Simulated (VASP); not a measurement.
## RPA total energies of C (Graphite 3R)

Aim: total energies of C (Graphite 3R) from exact exchange and RPA correlation, beside cheaper functionals. The scan starts from a database cell, scaled to the smallest volume of the series. The cell has space group R-3m. The start is a cell from a database of measured crystal structures.

Calculated with VASP 6.6.1; LDA; plane waves and PAW (C_GW), in the first sound run; inputs show where later runs differ.

The database entry behind the starting cell is an old determination (1942), so it need not match the best structure at ambient conditions.

### Step 1. Starting point

It takes space group R-3m (No. 166, trigonal). The conventional cell has a = 2.389 Å, b = 2.389 Å, c = 9.766 Å, α = 90.00°, β = 90.00°, γ = 120.00°. Nearest to C lie 3 C at 1.38 Å.

Coordinates:

```xyz
2
Lattice="1.1944 0.6896 3.2553 -1.1944 0.6896 3.2553 0.0000 -1.3791 3.2553" Properties=species:S:1:pos:R:3 pbc="T T T"
C     0.0000    0.0000    8.1642
C     0.0000    0.0000    1.6016
```

### Step 2. Orbitals, volume ratio 0.92

RPA gives no stress here, so the energy is scanned over volumes, at one cutoff and mesh. Volumes are given as ratios to a reference cell, and this first cell is that cell scaled to 0.92. Each point starts from LDA orbitals, tightly converged.

INCAR reads:

```
SYSTEM = C
PREC = Accurate
ENCUT = 560
EDIFF = 1E-08
NELM = 100
ISMEAR = 0
SIGMA = 0.05
LREAL = .FALSE.
ALGO = Normal
GGA = CA
NBANDS = 10
LORBIT = 11
LWAVE = .TRUE.
LCHARG = .FALSE.
KPAR = 4
```

POSCAR reads:

```
C
1.0
    1.1943670030      0.6895681107      3.2552659373
   -1.1943670030      0.6895681107      3.2552659373
    0.0000000000     -1.3791362214      3.2552659373
C
2
Direct
    0.8360000000      0.8360000000      0.8360000000
    0.1640000000      0.1640000000      0.1640000000
```

KPOINTS reads:

```
Automatic mesh
0
Gamma
8 8 8
0 0 0
```

The projector-augmented-wave data sets are C_GW (LDA family, release 64).

Started as:

```console
> mpirun -np 4 vasp_std
```

Log:

```text
[banner, memory and clock lines left out]
running    4 mpi-ranks, on    1 nodes
 distrk:  each k-point on    1 cores,    4 groups
 distr:  one band on    1 cores,    1 groups

 POSCAR found type information on POSCAR C
 POSCAR found :  1 types and       2 ions
 LDA part: xc-table for (Slater(with rela. corr.)+CA(PZ))
 , standard interpolation
 POSCAR, INCAR and KPOINTS ok, starting setup
 FFT: planning ... GRIDC
 FFT: planning ... GRID_SOFT
 FFT: planning ... GRID
 WAVECAR not read
 entering main loop
       N       E                     dE             d eps       ncg     rms          rms(c)
DAV:   1     0.265863575683E+02    0.26586E+02   -0.48858E+03  1324   0.802E+02
DAV:   2    -0.205926219234E+02   -0.47179E+02   -0.43751E+02  1758   0.249E+02
DAV:   3    -0.219348212564E+02   -0.13422E+01   -0.13370E+01  1746   0.321E+01
DAV:   4    -0.219417900950E+02   -0.69688E-02   -0.69673E-02  1714   0.240E+00
DAV:   5    -0.219418133812E+02   -0.23286E-04   -0.23286E-04  1690   0.132E-01    0.639E+00
DAV:   6    -0.205833675030E+02    0.13584E+01   -0.13166E+00  1868   0.917E+00    0.326E+00
DAV:   7    -0.201656880128E+02    0.41768E+00   -0.12719E+00  1888   0.845E+00    0.544E-01
DAV:   8    -0.201652143632E+02    0.47365E-03   -0.19264E-02  1500   0.149E+00    0.887E-02
DAV:   9    -0.201649192869E+02    0.29508E-03   -0.77763E-04  1610   0.211E-01    0.191E-02
DAV:  10    -0.201649215418E+02   -0.22549E-05   -0.54088E-05  1816   0.625E-02    0.732E-03
DAV:  11    -0.201649214641E+02    0.77655E-07   -0.29856E-06  1590   0.163E-02    0.671E-04
DAV:  12    -0.201649214449E+02    0.19228E-07   -0.11493E-07  1566   0.271E-03    0.181E-04
DAV:  13    -0.201649214447E+02    0.23653E-09   -0.38031E-09  1040   0.590E-04
   1 F= -.20164921E+02 E0= -.20164921E+02  d E =-.290795E-14
 writing wavefunctions
```

Elapsed: 6 s, on 4 MPI ranks of Intel Xeon Platinum 8559C (Emerald Rapids), shared host; peak memory 0.49 GiB; 20 s of CPU time.

The logs omit lines about the potential files and the build; timing stands in the text.

From OUTCAR (step 2):

```text
ion  position               nearest neighbor table
   1  0.836  0.836  0.836-   2 1.38   2 1.38   2 1.38
   2  0.164  0.164  0.164-   1 1.38   1 1.38   1 1.38

  LATTYP: Found a trigonal (rhomboedric) cell.
 ALAT       =     3.5353603833
 COS(alpha) =     0.7717355882

 Subroutine GETGRP returns: Found 12 space group operations
 (whereof 12 operations were pure point group operations)

The static configuration has the point symmetry D_3d.

 Found     65 irreducible k-points:

   k-points           NKPTS =     65   k-points in BZ     NKDIM =     65   number of bands    NBANDS=     10

   dimension x,y,z NGX =    28 NGY =   28 NGZ =   28
   dimension x,y,z NGXF=    56 NGYF=   56 NGZF=   56

   ENCUT  =  560.0 eV  41.16 Ry    6.42 a.u.   6.82  6.82  6.82*2*pi/ulx,y,z

   NELECT =       8.0000    total number of electrons

 k-points in reciprocal lattice and weights: Automatic mesh
   0.00000000  0.00000000  0.00000000       0.002
   0.12500000  0.00000000  0.00000000       0.012
   0.25000000  0.00000000  0.00000000       0.012
   0.37500000  0.00000000 -0.00000000       0.012
   0.50000000  0.00000000  0.00000000       0.006
   0.12500000  0.12500000  0.00000000       0.012
   0.25000000  0.12500000 -0.00000000       0.023
   0.37500000  0.12500000  0.00000000       0.023
   0.50000000  0.12500000  0.00000000       0.023
[...]
-0.37500000  0.50000000  0.37500000       0.012
   0.50000000  0.50000000  0.50000000       0.002

 average (electrostatic) potential at core
       1 -53.9765       2 -53.9765

 E-fermi :   5.0669

 k-point     1 :       0.0000    0.0000    0.0000
  band No.  band energies     occupation
      1     -14.7714      2.00000
      2      -1.5844      2.00000
      3       2.5316      2.00000
      4       2.5316      2.00000
      5       9.1638      0.00000
      6      14.4170      0.00000
      7      14.4170      0.00000
      8      17.9012      0.00000
      9      20.6351      0.00000
    ...

 k-point     2 :       0.1250    0.0000    0.0000
  band No.  band energies     occupation
      1     -14.3739      2.00000
      2      -1.1802      2.00000
      3       1.1244      2.00000
      4       1.7632      2.00000
      5       9.7188      0.00000
      6      14.5912      0.00000
      7      16.0444      0.00000
      8      16.5372      0.00000
      9      21.1668      0.00000
    ...

 k-point     3 :       0.2500    0.0000    0.0000
  band No.  band energies     occupation
      1     -13.1933      2.00000
      2      -2.0025      2.00000
      3       0.0310      2.00000
      4       0.3449      2.00000
      5      11.2128      0.00000
      6      13.4519      0.00000
      7      14.6206      0.00000
      8      19.9099      0.00000
      9      22.2996      0.00000
    ...

  Total        3.4363976      3.4363976     -0.0350099      0.0000000     -0.0000000      0.0000000
  in kB      342.2640620    342.2640621     -3.4869759      0.0000000     -0.0000000      0.0000000
  external PRESSURE =     227.0137161 kB  Pullay stress =       0.0000000 kB

  energy-cutoff  :      560.00
  volume of cell :       16.09
      direct lattice vectors                 reciprocal lattice vectors
     1.194367003  0.689568111  3.255265937     0.418631793  0.241697178  0.102398188
    -1.194367003  0.689568111  3.255265937    -0.418631793  0.241697178  0.102398188
     0.000000000 -1.379136221  3.255265937     0.000000000 -0.483394357  0.102398188

 POSITION                                       TOTAL-FORCE (eV/Angst)
 -----------------------------------------------------------------------------------
      0.00000      0.00000      8.16421         0.000000      0.000000     -0.859807
      0.00000      0.00000      1.60159         0.000000     -0.000000      0.859807
 -----------------------------------------------------------------------------------
    total drift:                                0.000000     -0.000000      0.000000

  FREE ENERGIE OF THE ION-ELECTRON SYSTEM (eV)
  ---------------------------------------------------
  free  energy   TOTEN  =       -20.1649214447 eV

  energy  without entropy=      -20.1649214447  energy(sigma->0) =      -20.16492144

 total charge
# of ion       s       p       d       tot
------------------------------------------
    1        0.842   1.837   0.000   2.679
    2        0.842   1.837   0.000   2.679
--------------------------------------------------
tot          1.684   3.673   0.000   5.357

[... 3 further parts left out ...]
```

The gap is read on the k-mesh alone, so it is an upper bound where the band edges lie off the mesh.

Numbers from this step:

- free energy (TOTEN): -20.16 eV
- Fermi energy: 5.067 eV
- pressure: 22.70 GPa
- gap on the k-mesh: 1.454 eV
- least direct gap on the k-mesh: 1.454 eV

### Step 3. Exact exchange, volume ratio 0.92

This step: Hartree-Fock energy on LDA orbitals; plane waves and PAW (C_GW) (VASP 6.6.1).

The Hartree-Fock energy is evaluated once on these orbitals (ALGO = Eigenval, NELM = 1), without letting them relax. It uses the mesh of the correlation step, and the total energy is their sum.

INCAR reads:

```
SYSTEM = C
PREC = Accurate
ENCUT = 560
ISMEAR = 0
SIGMA = 0.05
LREAL = .FALSE.
GGA = CA
NBANDS = 10
ALGO = Eigenval
NELM = 1
LHFCALC = .TRUE.
AEXX = 1
ALDAC = 0
AGGAC = 0
PRECFOCK = Normal
LWAVE = .FALSE.
LCHARG = .FALSE.
```

POSCAR is that of step 2.

KPOINTS is that of step 2.

The run starts from files that an earlier step left in the folder.

Started as:

```console
> mpirun -np 4 vasp_std
```

Log:

```text
[banner, memory and clock lines left out]
running    4 mpi-ranks, on    1 nodes
 distrk:  each k-point on    4 cores,    1 groups
 distr:  one band on    1 cores,    4 groups

 POSCAR found type information on POSCAR C
 POSCAR found :  1 types and       2 ions
 LDA part: xc-table for (Slater(with rela. corr.)+CA(PZ))
 , standard interpolation
|                                                                             |
|           W    W    AA    RRRRR   N    N  II  N    N   GGGG   !!!           |
|           W    W   A  A   R    R  NN   N  II  NN   N  G    G  !!!           |
|           W    W  A    A  R    R  N N  N  II  N N  N  G       !!!           |
|           W WW W  AAAAAA  RRRRR   N  N N  II  N  N N  G  GGG   !            |
|           WW  WW  A    A  R   R   N   NN  II  N   NN  G    G                |
|           W    W  A    A  R    R  N    N  II  N    N   GGGG   !!!           |
|                                                                             |
|     The number of bands has been changed from the values supplied in        |
|     The orbitals not found in the WAVECAR file will be initialized with     |
|     random numbers, which is usually adequate. For correlated               |
|     calculations, however, you should redo the groundstate calculation.     |
|     I found NBANDS = 10. Now, NBANDS = 12.                                  |
|                                                                             |

 found WAVECAR, reading the header
  number of bands has changed, file:    10 present:    12
  trying to continue reading WAVECAR, but it might fail
 POSCAR, INCAR and KPOINTS ok, starting setup
 FFT: planning ... GRIDC
 FFT: planning ... GRID_SOFT
 FFT: planning ... GRID
 reading WAVECAR
 random initialization beyond band           10
 the WAVECAR file was read successfully
 initial charge from wavefunction
 entering main loop
       N       E                     dE             d eps       ncg     rms          rms(c)
EIG:   1    -0.304758890479E+02   -0.30476E+02    0.00000E+00     0   0.000E+00
   1 F= -.30475889E+02 E0= -.30475889E+02  d E =-.328645E-53
```

Wall time 3.9 min (4 MPI ranks); peak memory 0.48 GiB; 16 min of CPU time.

OUTCAR, selected parts (step 3):

```text
The static configuration has the point symmetry D_3d.

 Found     65 irreducible k-points:

   k-points           NKPTS =     65   k-points in BZ     NKDIM =    512   number of bands    NBANDS=     12

   NELECT =       8.0000    total number of electrons

  exchange ACFDT corr.  =         0.00000000  see jH, gK, PRB 81, 115126

 E-fermi :   5.3511

 k-point     1 :       0.0000    0.0000    0.0000
  band No.  band energies     occupation
      1     -25.1989      2.00000
      2      -6.1464      2.00000
      3      -1.2059      2.00000
      4      -1.2059      2.00000
      5      14.0025      0.00000
      6      21.6445      0.00000
      7      21.6445      0.00000
      8      28.1319      0.00000
      9      29.2519      0.00000
    ...

 k-point     2 :       0.1250    0.0000    0.0000
  band No.  band energies     occupation
      1     -24.6595      2.00000
      2      -5.5352      2.00000
      3      -3.1349      2.00000
      4      -2.2051      2.00000
      5      14.6633      0.00000
      6      21.6994      0.00000
      7      23.7370      0.00000
      8      26.0429      0.00000
      9      29.9651      0.00000
    ...

 POSITION                                       TOTAL-FORCE (eV/Angst)
 -----------------------------------------------------------------------------------
      0.00000      0.00000      8.16421         0.000000     -0.000000     -0.910204
      0.00000      0.00000      1.60159         0.000000      0.000000      0.910204
 -----------------------------------------------------------------------------------
    total drift:                               -0.000000      0.000000      0.000000

  FREE ENERGIE OF THE ION-ELECTRON SYSTEM (eV)
  ---------------------------------------------------
  free  energy   TOTEN  =       -30.4758890479 eV

  energy  without entropy=      -30.4758890479  energy(sigma->0) =      -30.47588905

[... 7 parts as in an earlier step ...]

[... 5 further parts left out ...]
```

Numbers from this step:

| Quantity | Value |
| --- | --- |
| free energy (TOTEN) | -30.48 eV |

The Hartree-Fock energy on these orbitals is -15.2379 eV an atom.

### Step 4. Empty bands, volume ratio 0.92

This step: LDA; plane waves and PAW (C_GW) (VASP 6.6.1).

The next step needs empty bands that the ground-state run didn't converge, so the Hamiltonian is diagonalised exactly for NBANDS bands, in a single step. LOPTICS writes the k-derivatives of the orbitals (WAVEDER), which give the long-wavelength limit of the screening.

INCAR reads:

```
SYSTEM = C
PREC = Accurate
ENCUT = 560
ISMEAR = 0
SIGMA = 0.05
LREAL = .FALSE.
GGA = CA
NBANDS = 504
ALGO = Exact
NELM = 1
LWAVE = .TRUE.
LCHARG = .FALSE.
LOPTICS = .TRUE.
NEDOS = 1000
CSHIFT = 0.1
```

POSCAR is that of step 3.

KPOINTS is that of step 3.

Started as:

```console
> mpirun -np 4 vasp_std
```

Log:

```text
[banner, memory and clock lines left out]
running    4 mpi-ranks, on    1 nodes
 distrk:  each k-point on    4 cores,    1 groups
 distr:  one band on    1 cores,    4 groups

 POSCAR found type information on POSCAR C
 POSCAR found :  1 types and       2 ions
 LDA part: xc-table for (Slater(with rela. corr.)+CA(PZ))
 , standard interpolation
 found WAVECAR, reading the header
  number of bands has changed, file:    10 present:   504
  trying to continue reading WAVECAR, but it might fail
 POSCAR, INCAR and KPOINTS ok, starting setup
 FFT: planning ... GRIDC
 FFT: planning ... GRID_SOFT
 FFT: planning ... GRID
 reading WAVECAR
 random initialization beyond band           10
 the WAVECAR file was read successfully
 initial charge from wavefunction
 entering main loop
       N       E                     dE             d eps       ncg     rms          rms(c)
DIA:   1    -0.201649214447E+02   -0.20165E+02    0.00000E+00     0   0.000E+00
   1 F= -.20164921E+02 E0= -.20164921E+02  d E =-.115603E-40
 writing wavefunctions
 optical routines
 imaginary and real dielectric function
 recalculating local potential from charge density
 direction            1
 direction            2
 direction            3
```

Elapsed: 24 s, on 4 MPI ranks; peak memory 1 GiB; 90 s of CPU time.

OUTCAR, selected parts (step 4):

```text
The static configuration has the point symmetry D_3d.

 Found     65 irreducible k-points:

   k-points           NKPTS =     65   k-points in BZ     NKDIM =     65   number of bands    NBANDS=    504

   NELECT =       8.0000    total number of electrons

 E-fermi :   5.2790

 k-point     1 :       0.0000    0.0000    0.0000
  band No.  band energies     occupation
      1     -14.7713      2.00000
      2      -1.5844      2.00000
      3       2.5316      2.00000
      4       2.5316      2.00000
      5       9.1638      0.00000
      6      14.4171      0.00000
      7      14.4171      0.00000
      8      17.9012      0.00000
      9      20.6351      0.00000
    ...

 k-point     2 :       0.1250    0.0000    0.0000
  band No.  band energies     occupation
      1     -14.3738      2.00000
      2      -1.1802      2.00000
      3       1.1244      2.00000
      4       1.7632      2.00000
      5       9.7188      0.00000
      6      14.5913      0.00000
      7      16.0444      0.00000
      8      16.5372      0.00000
      9      21.1668      0.00000
    ...

  Total        3.4363650      3.4363650     -0.0352496      0.0000000     -0.0000000     -0.0000000
  in kB      342.2608143    342.2608143     -3.5108486      0.0000000     -0.0000000     -0.0000000
  external PRESSURE =     227.0035933 kB  Pullay stress =       0.0000000 kB

 POSITION                                       TOTAL-FORCE (eV/Angst)
 -----------------------------------------------------------------------------------
      0.00000      0.00000      8.16421         0.000000     -0.000000     -0.859809
      0.00000      0.00000      1.60159         0.000000      0.000000      0.859809
 -----------------------------------------------------------------------------------
    total drift:                                0.000000     -0.000000      0.000000

 plasma frequency squared (from intraband transitions) (eV^2)
  --------------------------------------------------------------------------------------
       0.000       0.000       0.000
       0.000       0.000       0.000
       0.000      -0.000       0.000

[... 12 parts as in an earlier step ...]

[... 2 further parts left out ...]
```

WAVECAR now holds 504 bands for 8 electrons. Its independent-particle dielectric tensor has xx, yy, zz = 16.2, 16.2, 4.3 on this mesh, which isn't tested for convergence in mesh or bands and lacks local fields.

(Part 1 of 8 ends here.)

[Lines on the potential files, build, host, timing and source positions are cut from VASP's logs without a mark.]

[Logs are printed without paths, hosts, clocks, repeated set-up lines and the standing remarks that a program may print on its own settings, such as how far it seeks lower states.]

[Hosts, paths, dates, database ids (printed as entryN), source tags and the programs' standing remarks are cut or masked in the printed files.]

[Pressures printed for these runs are not shown converged in the cutoff: they can be off by several GPa and have the wrong sign.]
